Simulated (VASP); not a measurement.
# LuCo3B2 (P6/mmm) in VASP: single point with PBEsol

Aim: the single point of LuCo3B2 with PBEsol.

Everything below comes from runs of VASP 6.6.1. Logs are shortened: lines on timing, memory, paths and dates and some standing lists are left out, and cuts for length are marked.

### 1 The cell of the first run

It takes space group P6/mmm (No. 191, hexagonal). Conventional cell: a = 4.888 Å, b = 4.888 Å, c = 2.980 Å, α = 90.00°, β = 90.00°, γ = 120.00°. Lu (site symmetry 6/mmm) has 6 B at 2.82 Å and 12 Co at 2.86 Å and 2 Lu at 2.98 Å within 3.7 Å. Within 2.7 Å of Co (site symmetry mmm) lie 4 B at 2.05 Å and 4 Co at 2.44 Å. B (site symmetry -6m2) has 6 Co at 2.05 Å within 2.7 Å.

### 2 Single point, PBEsol, collinear spin, ferromagnetic start

INCAR reads:

```
  PREC = Accurate
  ENCUT = 600
  EDIFF = 1E-6
  ISMEAR = 0
  SIGMA = 0.05
  LREAL = F
  LASPH = T
  NELM = 200
  ALGO = Normal
  ISIF = 2
  LWAVE = F
  LCHARG = F
  ISPIN = 2
  MAGMOM = 0 1.5 1.5 1.5 0 0
  LORBIT = 11
  LMAXMIX = 4
  GGA = PS
  NBANDS = 42
  GGA_COMPAT = F
```

KPOINTS reads:

```
Automatic mesh
0
Gamma
  8 8 10
```

POSCAR reads:

```
LuCo3B2
1.0
    4.8883849873      0.0000000000      0.0000000000
   -2.4441924937      4.2334655825      0.0000000000
    0.0000000000      0.0000000000      2.9798314617
Lu Co B
1 3 2
Direct
    0.0000000000      0.0000000000      0.0000000000
    0.5000000000      0.0000000000      0.5000000000
    0.5000000000      0.5000000000      0.5000000000
    0.0000000000      0.5000000000      0.5000000000
    0.3333333333      0.6666666667      0.0000000000
    0.6666666667      0.3333333333      0.0000000000
```

Potentials or basis: VASP PAW PBE potentials, release 64 (Lu, Co, B).

Started as:

```bash
cat potpaw_PBE.64/Lu/POTCAR potpaw_PBE.64/Co/POTCAR potpaw_PBE.64/B/POTCAR > POTCAR
mpirun -np 1 vasp_std > vasp.out
```

OUTCAR:

```text
PREC = Accurate
   ENCUT = 600
   EDIFF = 1E-6
   ISMEAR = 0
   LREAL = F
   LASPH = T
   NELM = 200
   ISIF = 2
   ISPIN = 2
   LORBIT = 11
   GGA = PS

 ion  position               nearest neighbor table
   1  0.000  0.000  0.000-   5 2.82   6 2.82   6 2.82   5 2.82   6 2.82   5 2.82   3 2.86   3 2.86
                             3 2.86   3 2.86   2 2.86   2 2.86   2 2.86   2 2.86   4 2.86   4 2.86
   2  0.500  0.000  0.500-   5 2.05   6 2.05   5 2.05   6 2.05   4 2.44   4 2.44   3 2.44   3 2.44
                             1 2.86   1 2.86   1 2.86   1 2.86
   3  0.500  0.500  0.500-   5 2.05   6 2.05   5 2.05   6 2.05   4 2.44   4 2.44   2 2.44   2 2.44
                             1 2.86   1 2.86   1 2.86   1 2.86
   4  0.000  0.500  0.500-   5 2.05   6 2.05   5 2.05   6 2.05   2 2.44   2 2.44   3 2.44   3 2.44
                             1 2.86   1 2.86   1 2.86   1 2.86
   5  0.333  0.667  0.000-   4 2.05   4 2.05   2 2.05   2 2.05   3 2.05   3 2.05   1 2.82   1 2.82
                             1 2.82
   6  0.667  0.333  0.000-   4 2.05   4 2.05   2 2.05   2 2.05   3 2.05   3 2.05   1 2.82   1 2.82
                             1 2.82

  LATTYP: Found a hexagonal cell.
 ALAT       =     4.8883849873
 C/A-ratio  =     0.6095738101

  Lattice vectors:

 A1 = (   4.8883849873,   0.0000000000,   0.0000000000)
 A2 = (  -2.4441924937,   4.2334655825,   0.0000000000)
 A3 = (   0.0000000000,   0.0000000000,   2.9798314617)

Analysis of symmetry for initial positions (statically):
=====================================================================
 Subroutine PRICEL returns:
 Original cell was already a primitive cell.

 Routine SETGRP: Setting up the symmetry group for a
 hexagonal supercell.

 Subroutine GETGRP returns: Found 24 space group operations
 (whereof 24 operations were pure point group operations)
 out of a pool of 24 trial point group operations.

The static configuration has the point symmetry D_6h.

Analysis of symmetry for dynamics (positions and initial velocities):
=====================================================================
 Subroutine PRICEL returns:
 Original cell was already a primitive cell.

 Routine SETGRP: Setting up the symmetry group for a
 hexagonal supercell.

 Subroutine GETGRP returns: Found 24 space group operations
 (whereof 24 operations were pure point group operations)
 out of a pool of 24 trial point group operations.

The dynamic configuration has the point symmetry D_6h.

Analysis of structural, dynamic, and magnetic symmetry:
=====================================================================
 Subroutine PRICEL returns:
 Original cell was already a primitive cell.

 Routine SETGRP: Setting up the symmetry group for a
 hexagonal supercell.

 Subroutine GETGRP returns: Found 24 space group operations
 (whereof 24 operations were pure point group operations)
 out of a pool of 24 trial point group operations.

The overall configuration has the point symmetry D_6h.

 Subroutine INISYM returns: Found 24 space group operations
 (whereof 24 operations are pure point group operations),
 and found     1 'primitive' translations

----------------------------------------------------------------------------------------

                                     Primitive cell

  volume of cell :      61.6670

  direct lattice vectors                    reciprocal lattice vectors
     4.888384987  0.000000000  0.000000000     0.204566539  0.118106547  0.000000000
    -2.444192494  4.233465583  0.000000000     0.000000000  0.236213093  0.000000000
     0.000000000  0.000000000  2.979831462     0.000000000  0.000000000  0.335589450

  length of vectors
     4.888384987  4.888384987  2.979831462     0.236213093  0.236213093  0.335589450

  position of ions in fractional coordinates (direct lattice)
     0.000000000  0.000000000  0.000000000
     0.500000000  0.000000000  0.500000000
     0.500000000  0.500000000  0.500000000
     0.000000000  0.500000000  0.500000000
     0.333333333  0.666666667  0.000000000
     0.666666667  0.333333333  0.000000000

  ion indices of the primitive-cell ions
   primitive index   ion index
                 1           1
                 2           2
                 3           3
                 4           4
                 5           5
                 6           6

----------------------------------------------------------------------------------------

 KPOINTS: Automatic mesh

Automatic generation of k-mesh.
 Grid dimensions read from file:
 generate k-points for:    8    8   10

 Generating k-lattice:

  Cartesian coordinates                     Fractional coordinates (reciprocal lattice)
     0.025570817  0.014763318  0.000000000     0.125000000  0.000000000  0.000000000
     0.000000000  0.029526637  0.000000000     0.000000000  0.125000000  0.000000000
     0.000000000  0.000000000  0.033558945     0.000000000  0.000000000  0.100000000

  Length of vectors
     0.029526637  0.029526637  0.033558945

  Shift w.r.t. Gamma in fractional coordinates (k-lattice)
     0.000000000  0.000000000  0.000000000

 Subroutine IBZKPT returns following result:
 ===========================================

 Found     60 irreducible k-points:

 Following reciprocal coordinates:
            Coordinates               Weight
  0.000000  0.000000  0.000000      1.000000
  0.125000 -0.000000  0.000000      6.000000
  0.250000 -0.000000  0.000000      6.000000
  0.375000 -0.000000  0.000000      6.000000
  0.500000 -0.000000  0.000000      3.000000
  0.125000  0.125000  0.000000      6.000000
[... 16 lines left out ...]
  0.250000 -0.000000  0.200000     12.000000
  0.375000 -0.000000  0.200000     12.000000
 [... further k-points ...]
   k-points           NKPTS =     60   k-points in BZ     NKDIM =     60   number of bands    NBANDS=     42
   number of dos      NEDOS =    301   number of ions     NIONS =      6
   total plane-waves  NPLWV =  38400
   dimension x,y,z NGX =    40 NGY =   40 NGZ =   24
   dimension x,y,z NGXF=    80 NGYF=   80 NGZF=   48
   ions per type =               1   3   2
   NGX,Y,Z   is equivalent  to a cutoff of  13.60, 13.60, 13.39 a.u.
   NGXF,Y,Z  is equivalent  to a cutoff of  27.21, 27.21, 26.78 a.u.
 SYSTEM =  unknown system
   PREC   = accura    normal or accurate (medium, high low for compatibility)
   ISTART =      0    job   : 0-new  1-cont  2-samecut
   ICHARG =      2    charge: 1-file 2-atom 10-const
   ISPIN  =      2    spin polarized calculation?
   LNONCOLLINEAR =      F non collinear calculations
   LSORBIT =      F    spin-orbit coupling
   LASPH  =      T    aspherical Exc in radial PAW
   ENCUT  =  600.0 eV  44.10 Ry    6.64 a.u.   9.76  9.76  5.95*2*pi/ulx,y,z
   NELM   =    200;   NELMIN=  2; NELMDL= -5     # of ELM steps
   EDIFF  = 0.1E-05   stopping-criterion for ELM
   LREAL  =      F    real-space projection
   EDIFFG = 0.1E-04   stopping-criterion for IOM
   NSW    =      0    number of steps for IOM
   IBRION =     -1    ionic relax: 0-MD 1-quasi-New 2-CG
   NFREE  =      0    steps in history (QN), initial steepest desc. (CG)
   ISIF   =      2    stress and relaxation
   ISYM   =      2    0-nonsym 1-usesym 2-fastsym
   POTIM  = 0.5000    time-step for ionic-motion
   TEBEG  =    0.0;   TEEND  =   0.0 temperature during run
   PSTRESS=    0.0 pullay stress
   NELECT =      58.0000    total number of electrons
   NUPDOWN=      -1.0000    fix difference up-down
   EMIN   =  10.00;   EMAX   =-10.00  energy-range for DOS
   EFERMI =   0.00;   METHOD = LEGACY
   ISMEAR =     0;   SIGMA  =   0.05  broadening in eV -4-tet -1-fermi 0-gaus
   EFERMI_NEDOS =   21; number of points for ismear=-14 and -15
   IALGO  =     38    algorithm
   IMIX   =      4    mixing-type and parameters
     AMIX     =   0.40;   BMIX     =  1.00
     AMIX_MAG =   1.60;   BMIX_MAG =  1.00
  volume/ion in A,a.u.               =      10.28        69.36
  Fermi-wavevector in a.u.,A,eV,Ry     =   1.603983  3.031089 35.004548  2.572762
  Thomas-Fermi vector in A             =   2.700560
   LORBIT       =     11    0 simple, 1 ext, 2 COOP (PROOUT), +10 PAW based schemes
   GGA     = PS    functional components
   LHFCALC =     F    Hartree Fock is set to
   AEXX    =    0.0000 exact exchange contribution
   IVDW    =     0    specifies the selected vdW correction
   LEPSILON=     F    determine dielectric tensor
   LRPA    =     F    only Hartree local field effects (RPA)
 spin polarized calculation
 Gauss-broadening in eV      SIGMA  =   0.05
  energy-cutoff  :      600.00
  volume of cell :       61.67
 maximum number of plane-waves:      2099
 NGX is ok and might be reduce to    40
   NGX = 19   NGY = 19   NGZ = 11

 number of electron      57.9999974 magnetization       0.0006085

 number of electron      57.9999974 magnetization      -0.0003384

 Free energy of the ion-electron system (eV)
  ---------------------------------------------------
  ext. energy  EPLUGINS =         0.00000000
  ---------------------------------------------------
  free energy    TOTEN  =       -45.79403666 eV

  energy without entropy =      -45.79163658  energy(sigma->0) =      -45.79283662

 E-fermi :   7.9789     XC(G=0): -13.4673

 val. band max:        7.9783632593   @ k =   0.3750  -0.0000   0.5000
 cond. band min:       7.9877719505   @ k =   0.2500  -0.0000   0.3000
 fundamental gap:      0.0094086912
 Fermi energy:         7.9788913309

 spin component 1

 k-point     1 :       0.0000    0.0000    0.0000
  band No.  band energies     occupation
      1     -47.1097      1.00000
      2     -17.8531      1.00000
      3     -17.8531      1.00000
      4     -17.4572      1.00000
      5      -3.2356      1.00000
      6       2.0664      1.00000
[... 33 lines left out ...]
     40      16.1054      0.00000
     41      16.1054      0.00000

 k-point     2 :       0.1250   -0.0000    0.0000
  band No.  band energies     occupation
      1     -47.1096      1.00000
      2     -17.8578      1.00000
      3     -17.8545      1.00000
      4     -17.4575      1.00000
      5      -3.1003      1.00000
      6       1.2276      1.00000
[... 962 lines left out ...]
      1     -47.0859      1.00000
      2     -17.8392      1.00000
      3     -17.8288      1.00000
      4     -17.8158      1.00000
      5      -1.5656      1.00000
      6      -0.0359      1.00000
[... 33 lines left out ...]
     40      16.1529      0.00000
     41      18.2278      0.00000

 [... further k-points ...]

 spin component 2

 k-point     1 :       0.0000    0.0000    0.0000
  band No.  band energies     occupation
      1     -47.1098      1.00000
      2     -17.8531      1.00000
      3     -17.8531      1.00000
      4     -17.4573      1.00000
      5      -3.2357      1.00000
      6       2.0664      1.00000
[... 33 lines left out ...]
     40      16.1054      0.00000
     41      16.1054      0.00000

 k-point     2 :       0.1250   -0.0000    0.0000
  band No.  band energies     occupation
      1     -47.1097      1.00000
      2     -17.8579      1.00000
      3     -17.8546      1.00000
      4     -17.4576      1.00000
      5      -3.1003      1.00000
      6       1.2276      1.00000
[... 962 lines left out ...]
      1     -47.0860      1.00000
      2     -17.8393      1.00000
      3     -17.8288      1.00000
      4     -17.8158      1.00000
      5      -1.5656      1.00000
      6      -0.0360      1.00000
[... 33 lines left out ...]
     40      16.1529      0.00000
     41      18.2278      0.00000

 [... further k-points ...]

 [bands above 41 left out]

------------------------ aborting loop because EDIFF is reached ----------------------------------------

  FORCE on cell =-STRESS in cart. coord.  units (eV):
  Direction    XX          YY          ZZ          XY          YZ          ZX
  --------------------------------------------------------------------------------------
  -------------------------------------------------------------------------------------
  Total        0.0085497      0.0085497      0.0569627     -0.0000000     -0.0000000     -0.0000000
  in kB        0.2221305      0.2221305      1.4799541     -0.0000000     -0.0000000     -0.0000000
  external PRESSURE =       0.6414051 kB  Pullay stress =       0.0000000 kB

 VOLUME and BASIS-vectors are now :
 -----------------------------------------------------------------------------
  energy-cutoff  :      600.00
  volume of cell :       61.67
      direct lattice vectors                 reciprocal lattice vectors
     4.888384987  0.000000000  0.000000000     0.204566539  0.118106547  0.000000000
    -2.444192494  4.233465583  0.000000000     0.000000000  0.236213093  0.000000000
     0.000000000  0.000000000  2.979831462     0.000000000  0.000000000  0.335589450

 POSITION                                       TOTAL-FORCE (eV/Angst)
 -----------------------------------------------------------------------------------
      0.00000      0.00000      0.00000        -0.000000      0.000000      0.000000
      2.44419      0.00000      1.48992        -0.000000      0.000000      0.000000
      1.22210      2.11673      1.48992        -0.000000      0.000000      0.000000
     -1.22210      2.11673      1.48992        -0.000000      0.000000      0.000000
     -0.00000      2.82231      0.00000         0.000000      0.000000      0.000000
      2.44419      1.41116      0.00000        -0.000000      0.000000     -0.000000
 -----------------------------------------------------------------------------------
    total drift:                               -0.000000      0.000000     -0.000000

  FREE ENERGIE OF THE ION-ELECTRON SYSTEM (eV)
  ---------------------------------------------------
  free  energy   TOTEN  =       -45.7940366595 eV

  energy  without entropy=      -45.7916365776  energy(sigma->0) =      -45.79283662

 total charge

# of ion       s       p       d       f       tot
--------------------------------------------------
    1        2.293   6.130   1.030  14.022  23.475
    2        0.520   0.675   7.481   0.000   8.676
    3        0.520   0.675   7.481   0.000   8.676
    4        0.520   0.675   7.481   0.000   8.676
    5        0.716   1.108   0.000   0.000   1.825
    6        0.716   1.108   0.000   0.000   1.825
--------------------------------------------------
tot          5.286  10.370  23.472  14.022  53.151

 magnetization (x)

# of ion       s       p       d       f       tot
--------------------------------------------------
    1       -0.000  -0.000  -0.000  -0.000  -0.000
    2       -0.000  -0.000   0.000   0.000   0.000
    3       -0.000  -0.000   0.000   0.000   0.000
    4       -0.000  -0.000   0.000   0.000   0.000
    5       -0.000  -0.000   0.000   0.000  -0.000
    6       -0.000  -0.000   0.000   0.000  -0.000
--------------------------------------------------
tot         -0.000  -0.000   0.000  -0.000  -0.000
```

Run time: 9.9 min. Hardware: 1 thread of Intel Xeon 8259CL, shared host; peak memory 0.45 GiB.

Results:

```
Free energy                                           : -45.7940 eV
Pressure                                              : 0.1 GPa
Band gap on the k mesh                                : zero (filled and empty bands overlap)
Net moment                                            : 0.00 μB per cell
Valence electrons inside the program's atomic spheres : Lu 23.48; Co 8.68; B 1.82
```

Levels at points of the mesh, in eV from the Fermi level:
Spin up:
| k point | band 27 | band 28 | band 29 | band 30 | band 31 | band 32 |
| --- | --- | --- | --- | --- | --- | --- |
| (0.00, 0.00, 0.00) | -0.59 | -0.59 | -0.31 | 0.64 | 1.36 | 1.62 |
| (0.50, 0.00, 0.00) | -1.12 | -0.52 | -0.42 | 1.06 | 1.46 | 1.75 |
| (0.00, 0.00, 0.50) | -0.47 | -0.47 | -0.45 | -0.45 | -0.20 | -0.20 |
| (0.50, 0.00, 0.50) | -0.64 | -0.56 | -0.31 | -0.20 | 0.14 | 1.70 |
Spin down:
| k point | band 26 | band 27 | band 28 | band 29 | band 30 | band 31 | band 32 | band 33 |
| --- | --- | --- | --- | --- | --- | --- | --- | --- |
| (0.00, 0.00, 0.00) | -0.66 | -0.59 | -0.59 | -0.31 | 0.64 | 1.36 | 1.62 | 1.84 |
| (0.50, 0.00, 0.00) | -1.16 | -1.12 | -0.52 | -0.42 | 1.06 | 1.46 | 1.75 | 3.40 |
| (0.00, 0.00, 0.50) | -0.67 | -0.47 | -0.47 | -0.45 | -0.45 | -0.20 | -0.20 | 0.65 |
| (0.50, 0.00, 0.50) | -0.70 | -0.64 | -0.56 | -0.31 | -0.20 | 0.14 | 1.70 | 2.59 |

Caveat: the moments typed at the start vanished in this run; the PAW data sets were made with another functional, which shifts forces and pressure a little; spin-orbit coupling is left out, which moves the levels of the heavy elements.
